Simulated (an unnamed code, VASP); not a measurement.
# Cross-check of H15W3C3S4N3 (P-1) between VASP and the unnamed code, part 3 of 3

Aim: how closely do two programs agree when they are given the same cell, functional and k mesh? The cell is taken from a series of runs on this material, whose earlier steps may have relaxed, scaled, displaced or heated it; both programs get it as it stands.

VASP 6.6.1 and the unnamed code.

So far. Step 5 (VASP: single point, PBE with D4, pair 2): The run ends at a pressure of 25.54 GPa, with forces up to 31 eV/Å.

## 6. The unnamed code: single point, PBE with D4, pair 2

Level of this step: the unnamed code beside VASP: Kohn-Sham DFT, plane waves, PBE with D4 (unnamed code).

The same cell, functional, mesh and smearing now go to the unnamed code, which takes its cutoff from its data sets.

The cell is taken from a series of runs on this material, whose earlier steps may have relaxed, scaled, displaced or heated it; both programs get it as it stands.

Contents of input.yaml:

```yaml
crystal:
  lattice:
    - [9.0847, 0.0, 0.0]
    - [-2.56559, 8.79358, 0.0]
    - [-4.28655, -3.61609, 7.74969]
  atoms:
    - { symbol: H, position: [0.009, 0.5026, 0.35] }
    - { symbol: H, position: [0.991, 0.4974, 0.65] }
    - { symbol: H, position: [0.846, 0.454, 0.315] }
    - { symbol: H, position: [0.154, 0.546, 0.685] }
    - { symbol: H, position: [0.671, 0.981, 0.975] }
    - { symbol: H, position: [0.329, 0.019, 0.025] }
    - { symbol: H, position: [0.82, 0.022, 0.9891] }
    - { symbol: H, position: [0.18, 0.978, 0.0109] }
    - { symbol: H, position: [0.4877, 0.851, 0.503] }
    - { symbol: H, position: [0.5123, 0.149, 0.497] }
    - { symbol: H, position: [0.416, 0.834, 0.339] }
    - { symbol: H, position: [0.584, 0.166, 0.661] }
    - { symbol: H, position: [0.8249, 0.3086, 0.0814] }
    - { symbol: H, position: [0.1751, 0.6914, 0.9186] }
    - { symbol: H, position: [0.9296, 0.4852, 0.088] }
    - { symbol: H, position: [0.0704, 0.5148, 0.912] }
    - { symbol: H, position: [0.7243, 0.4259, 0.0432] }
    - { symbol: H, position: [0.2757, 0.5741, 0.9568] }
    - { symbol: H, position: [0.6252, 0.7916, 0.7491] }
    - { symbol: H, position: [0.3748, 0.2084, 0.2509] }
    - { symbol: H, position: [0.5892, 0.7079, 0.8668] }
    - { symbol: H, position: [0.4108, 0.2921, 0.1332] }
    - { symbol: H, position: [0.7833, 0.7618, 0.8863] }
    - { symbol: H, position: [0.2167, 0.2382, 0.1137] }
    - { symbol: H, position: [0.2586, 0.5943, 0.3317] }
    - { symbol: H, position: [0.7414, 0.4057, 0.6683] }
    - { symbol: H, position: [0.4492, 0.5851, 0.4329] }
    - { symbol: H, position: [0.5508, 0.4149, 0.5671] }
    - { symbol: H, position: [0.3629, 0.5645, 0.2382] }
    - { symbol: H, position: [0.6371, 0.4355, 0.7618] }
    - { symbol: W, position: [0.97011, 0.77966, 0.41202] }
    - { symbol: W, position: [0.02989, 0.22034, 0.58798] }
    - { symbol: W, position: [0.8913, 0.98906, 0.27547] }
    - { symbol: W, position: [0.1087, 0.01094, 0.72453] }
    - { symbol: W, position: [0.76642, 0.9145, 0.46528] }
    - { symbol: W, position: [0.23358, 0.0855, 0.53472] }
    - { symbol: C, position: [0.8424, 0.4249, 0.1118] }
    - { symbol: C, position: [0.1576, 0.5751, 0.8882] }
    - { symbol: C, position: [0.6814, 0.7909, 0.8634] }
    - { symbol: C, position: [0.3186, 0.2091, 0.1366] }
    - { symbol: C, position: [0.3792, 0.6218, 0.3483] }
    - { symbol: C, position: [0.6208, 0.3782, 0.6517] }
    - { symbol: S, position: [0.7108, 0.1175, 0.3413] }
    - { symbol: S, position: [0.2892, 0.8825, 0.6587] }
    - { symbol: S, position: [0.6591, 0.7105, 0.1837] }
    - { symbol: S, position: [0.3409, 0.2895, 0.8163] }
    - { symbol: S, position: [0.093, 0.869, 0.2456] }
    - { symbol: S, position: [0.907, 0.131, 0.7544] }
    - { symbol: S, position: [0.8608, 0.7279, 0.5959] }
    - { symbol: S, position: [0.1392, 0.2721, 0.4041] }
    - { symbol: "N", position: [0.9158, 0.5077, 0.2976] }
    - { symbol: "N", position: [0.0842, 0.4923, 0.7024] }
    - { symbol: "N", position: [0.7514, 0.9588, 0.9957] }
    - { symbol: "N", position: [0.2486, 0.0412, 0.0043] }
    - { symbol: "N", position: [0.4802, 0.805, 0.4117] }
    - { symbol: "N", position: [0.5198, 0.195, 0.5883] }
kpoints:
  mp_grid: { grid: [2, 2, 2] }
hamiltonian:
  xc: pbe
  dispersion: d4
scf:
  occupations: { method: gaussian, width: 0.05 }
output:
  forces: true
  stress: true
  populations: true
  dos:
    method: { smearing: { sigma: 0.15 } }
    de: 0.1
    projected: { site_lists: { C: [C], H: [H], "N": ["N"], S: [S], W: [W] } }
  eigenvalues: true
```

Launch:

```bash
> dft run input.yaml --threads 4 --pin off --max-ram 8192MiB --backend cpu --events-out ev --progress --plain --runs-dir out
```

Numbers of over 12 decimals in the logs are rounded to 6 here.

The program printed:

```text
[...]
Crystal: 56 atoms, lattice volume = 619.100 Å³
Basis set: ecut = 420 eV, 12113 PW (Γ), exchange–correlation on 128×128×128 points (8 copies of the dense FFT grid, shifted against one another)
Bands: 164, of which v1, the nominal top of the filled ones, is band 108 counted from 1 (107 counted from 0)
Symmetry: 2 space group operations
[...]
k-points: 8
[...]
--- Löwdin populations: 56 sites ---
  site symbol       q [e]
     0      H      0.6248
     1      H      0.6248
     2      H      0.6092
     3      H      0.6092
     4      H      0.5977
     5      H      0.5977
     6      H      0.6010
     7      H      0.6010
[...]
52      N      5.6332
    53      N      5.6332
    54      N      5.5684
    55      N      5.5684
  spilling = 0.011415 (of n_electrons = 216.000000)
[key lines of the parts left out:]
SCF converged after 11 iterations
Free energy (F): -73808.136911 eV
Fermi energy:    5.347297 eV
P = ⅓ Tr σ = 25.2812 GPa (252.812 kbar)
```

The job ended after 33 s (4 threads of Arm Neoverse V1, shared host).

## 7. Side by side

What differs besides the data sets and the points named for the pairs above, as far as they apply: the data sets hold 216 valence electrons in the unnamed code (on its default PAW (the set named soft_2) files) and 168 in VASP. Total energies have different zeros and are not compared.

The two programs side by side:

```tsv
quantity	unnamed code	VASP	difference
pressure (GPa)	25.28	25.54	-0.26
gap on the k mesh (eV)	0.584	0.581	+0.003
```

Forces on 7 of the 56 atoms, those with the largest forces and the largest differences (eV/Å; atoms numbered as in POSCAR):

```tsv
atom	unnamed code x, y, z	VASP x, y, z
H5	-23.495, 8.478, -5.114	-24.755, 8.886, -5.354
H6	23.495, -8.478, 5.114	24.755, -8.886, 5.354
H7	17.540, 20.018, -1.499	18.521, 21.073, -1.545
H8	-17.540, -20.018, 1.499	-18.521, -21.073, 1.545
N52	2.107, -18.976, 13.830	2.227, -19.792, 14.424
N53	5.845, -27.998, 6.768	6.108, -29.408, 7.099
N54	-5.845, 27.998, -6.768	-6.108, 29.408, -7.099
```

The forces differ by 343 meV/Å r.m.s., which is 4.4 % of the r.m.s. force of 7.713 eV/Å (both taken over all components). A gap on the mesh is an upper bound, since the band edges may lie between its points; neither run holds spin-orbit coupling, which can move the band edges of a compound of W.

## 8. Outcome

| Item | Value |
| --- | --- |
| r.m.s. force difference (single point, PBE with D4, pair 1) | 55 meV/Å |
| difference in pressure (single point, PBE with D4, pair 1) | 0.50 GPa |
| r.m.s. force difference (single point, PBE with D4, pair 2) | 4.4 % of the r.m.s. force |

**Reading.** The r.m.s. force difference is 55 meV/Å (single point, PBE with D4, pair 1), beyond the 12 meV/Å picked in this series as the mark of a large difference. The data sets hold unlike numbers of valence electrons (216 in the unnamed code and 168 in VASP), so part of the differences may come from the potentials. What causes the difference of the single point, PBE with D4, pair 1 pair stays open here. What causes the difference of the single point, PBE with D4, pair 2 pair stays open here. Such differences can come from data sets, numerical settings and the points named under the comparisons, not from the functional's error against experiment.

[Lines on the potential files, build, host, timing and source positions are cut from VASP's logs without a mark.]

[Logs are printed without paths, hosts, clocks, repeated set-up lines and the standing remarks that a program may print on its own settings, such as how far it seeks lower states.]

[Hosts, paths, dates, database ids (printed as entryN), source tags and the programs' standing remarks are cut or masked in the printed files.]

[VASP runs that did not converge can be left out without a line of their own.]
